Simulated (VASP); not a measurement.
# YRh2: the relaxed cell at several levels, part 3 of 3

How close do the usual functionals, with and without dispersion, come to the cell of YRh2? The start is a cell from a database of measured crystal structures.

VASP 6.6.1, plane waves and PAW; the level of theory is named at each step.

Still holding for the runs below: The k-mesh is coarse for a metal.

So far. Step 3 (Relaxation with LDA): It ends at 16.79 Å³/atom, -4.4 % from the start, with -0.04 GPa left. The conventional cell has a = 7.387 Å. Step 4 (Relaxation with PBE): It ends at 17.90 Å³/atom, +1.9 % from the start, with -0.04 GPa left. The conventional cell has a = 7.546 Å.

## 5. Relaxation with r2SCAN (continued)

Level of this step: r2SCAN; plane waves and PAW (Y_sv, Rh_pv) (VASP).

OUTCAR, selected parts (step 5):

```text
  Total        0.0078518      0.0078518      0.0078518      0.0000000      0.0000000     -0.0000000
  in kB        0.1190503      0.1190503      0.1190503      0.0000000      0.0000000     -0.0000000
  external PRESSURE =       0.1190503 kB  Pullay stress =       0.0000000 kB

 POSITION                                       TOTAL-FORCE (eV/Angst)
 -----------------------------------------------------------------------------------
      0.00000      0.00000      0.00000        -0.000000     -0.000000     -0.000000
      1.87619      1.87619      1.87619         0.000000      0.000000      0.000000
      4.69046      4.69046      4.69046        -0.000000     -0.000000     -0.000000
      4.69046      2.81428      2.81428        -0.000000     -0.000000      0.000000
      2.81428      2.81428      4.69046        -0.000000      0.000000     -0.000000
      2.81428      4.69046      2.81428        -0.000000      0.000000     -0.000000
 -----------------------------------------------------------------------------------
    total drift:                                0.000000      0.000000      0.000000

  FREE ENERGIE OF THE ION-ELECTRON SYSTEM (eV)
  ---------------------------------------------------
  free  energy   TOTEN  =      -141.8254674173 eV

  energy  without entropy=     -141.7964168862  energy(sigma->0) =     -141.81094215

[... 2 parts as in an earlier step ...]

[... 2 further parts left out ...]
[key lines of the parts left out:]
E-fermi :   8.1603
```

Little changed from the start: no atom moved by 0.005 Å and no cell edge by 0.1 %.

It ends at 17.61 Å³/atom, +0.3 % from the start, with 0.01 GPa left. The conventional cell has a = 7.505 Å.

## 6. Relaxation with PBEsol + D3(BJ)

This step: PBEsol with D3(BJ); plane waves and PAW (Y_sv, Rh_pv) (VASP 6.6.1).

A dispersion term adds the long-range attraction that semilocal functionals lack. D3 with Becke-Johnson damping keeps a finite attraction at short range.

INCAR

```
SYSTEM = YRh2
PREC = Accurate
ENCUT = 520
EDIFF = 1E-06
NELM = 100
ISMEAR = -1
SIGMA = 0.05
LREAL = .FALSE.
ALGO = Normal
GGA = PS
IVDW = 12
NBANDS = 50
LASPH = .TRUE.
LORBIT = 11
LWAVE = .FALSE.
LCHARG = .FALSE.
KPAR = 2
IBRION = 2
NSW = 60
ISIF = 3
EDIFFG = -0.01
```

POSCAR

```
YRh2
1.0
    0.0000000000      3.7490000000      3.7490000000
    3.7490000000      0.0000000000      3.7490000000
    3.7490000000      3.7490000000      0.0000000000
Y Rh
2 4
Direct
    0.0000000000      0.0000000000      0.0000000000
    0.2500000000      0.2500000000      0.2500000000
    0.6250000000      0.6250000000      0.6250000000
    0.1250000000      0.6250000000      0.6250000000
    0.6250000000      0.6250000000      0.1250000000
    0.6250000000      0.1250000000      0.6250000000
```

KPOINTS

```
Automatic mesh
0
Gamma
5 5 5
0 0 0
```

PAW data sets: Y_sv and Rh_pv (PBE family, release 64).

Run with:

```
mpirun -np 2 vasp_std
```

The log of the run:

```text
[banner, memory and clock lines left out]
running    2 mpi-ranks, on    1 nodes
[...]
[... a notice as in an earlier step ...]

 LDA part: xc-table for (Slater+PW92), standard interpolation
 POSCAR, INCAR and KPOINTS ok, starting setup
[...]
entering main loop
       N       E                     dE             d eps       ncg     rms          rms(c)
[... 15 cycles as in an earlier step ...]
   1 F= -.53822440E+02 E0= -.53806353E+02  d E =-.538224E+02
[... from here on, the cycles between the ionic steps are left out ...]
   2 F= -.53474717E+02 E0= -.53461841E+02  d E =0.347723E+00
   3 F= -.53979857E+02 E0= -.53965077E+02  d E =-.157417E+00
   4 F= -.53979968E+02 E0= -.53965212E+02  d E =-.157528E+00
[...]
reached required accuracy - stopping structural energy minimisation
```

Wall time 3 min (2 MPI ranks of Intel Xeon Platinum 8259CL at 2.50GHz (Skylake/Cascade Lake), shared host); peak memory 0.54 GiB.

From OUTCAR (step 6):

```text
 Edisp (eV)   -3.47787

 Edisp (eV)   -3.48156

  Total      -0.04218    -0.04218    -0.04218     0.00000     0.00000     0.00000
  in kB      -0.67604    -0.67604    -0.67604     0.00000     0.00000     0.00000
  external pressure =       -0.68 kB  Pullay stress =        0.00 kB

 POSITION                                       TOTAL-FORCE (eV/Angst)
 -----------------------------------------------------------------------------------
      3.68349      0.00000      3.68349         0.000000      0.000000      0.000000
      1.84175      1.84175      1.84175        -0.000000     -0.000000     -0.000000
      4.60436      4.60436      4.60436        -0.000000     -0.000000      0.000000
      4.60436      2.76262      2.76262        -0.000000     -0.000000      0.000000
      2.76262      2.76262      4.60436        -0.000000     -0.000000      0.000000
      2.76262      4.60436      2.76262        -0.000000     -0.000000      0.000000
 -----------------------------------------------------------------------------------
    total drift:                                0.000000      0.000000      0.000000

  FREE ENERGIE OF THE ION-ELECTRON SYSTEM (eV)
  ---------------------------------------------------
  free  energy   TOTEN  =       -53.9799679747 eV

  energy  without entropy=      -53.9504566502  energy(sigma->0) =      -53.96521231

[... 2 parts as in an earlier step ...]

[... 2 further parts left out ...]
[key lines of the parts left out:]
E-fermi :   8.6680
```

Dispersion corrections of this kind ignore metallic screening and tend to overbind metals.

It ends at 16.66 Å³/atom, -5.2 % from the start, with -0.07 GPa left. The conventional cell has a = 7.367 Å. Against plain PBEsol, the dispersion term moves a by -1.0 %.

## 7. The cells as a table

This step: relaxed cells at several levels; plane waves and PAW (VASP 6.6.1).

Derived from the runs above.

Lengths are those of the conventional cell; cost is the wall time of each run, as given at its step, times its ranks, without the set-up around it. Results by level, by row:

| level | volume (Å³/atom) | change from the start (%) | a (Å) | cost (core minutes) |
| --- | --- | --- | --- | --- |
| PBEsol | 17.18 | -2.2 | 7.442 | 3.27 |
| LDA | 16.79 | -4.4 | 7.387 | 4 |
| PBE | 17.9 | 1.9 | 7.546 | 4.1 |
| r2SCAN | 17.61 | 0.3 | 7.505 | 13.5 |
| PBEsol + D3(BJ) | 16.66 | -5.2 | 7.367 | 5.97 |

## 8. What came out

| Quantity | Value |
| --- | --- |
| volume, PBEsol | 17.18 Å³/atom |
| volume, LDA | 16.79 Å³/atom |
| volume, PBE | 17.90 Å³/atom |
| volume, r2SCAN | 17.61 Å³/atom |
| volume, PBEsol + D3(BJ) | 16.66 Å³/atom |

**Reading.** For YRh2 the levels give volumes between 16.66 Å³/atom (PBEsol + D3(BJ)) and 17.90 Å³/atom (PBE), a spread of 7.5 %, while the cost of the finished runs spans a factor of 4.1. Against the volume of the start, a cell from experiment, r2SCAN comes nearest (+0.3 %) and PBEsol + D3(BJ) lies farthest (-5.2 %); thermal expansion is in that cell alone. Within 2 % of it: PBE and r2SCAN. The costs hold the number of ionic steps as well as the price of the functional. Adding D3(BJ) to PBEsol changes the volume by -3.0 % (a by -1.0 %). Pairwise corrections of the D and TS kind ignore the screening in a metal, so they may overbind here. Within 0.02 Å all end in space group Fd-3m; the runs can't lower the symmetry of the start. The k-sampling is coarse for a metal, so the Fermi level, pressures and the shape of the cell carry errors. Each is a single relaxation on the plane waves of the start cell, so larger changes of volume carry a basis-set error that was not tested here. Zero-point and thermal expansion are not included.

[Lines on the potential files, build, host, timing and source positions are cut from VASP's logs without a mark.]

[Logs are printed without paths, hosts, clocks, repeated set-up lines and the standing remarks that a program may print on its own settings, such as how far it seeks lower states.]

[Hosts, paths, dates, database ids (printed as entryN), source tags and the programs' standing remarks are cut or masked in the printed files.]

[A measured line is paired with the nearest computed mode of its activity, which favours agreement.]

[In band tables of VASP the shares of atoms and orbitals are scaled to a sum of 1 inside the atoms' spheres.]
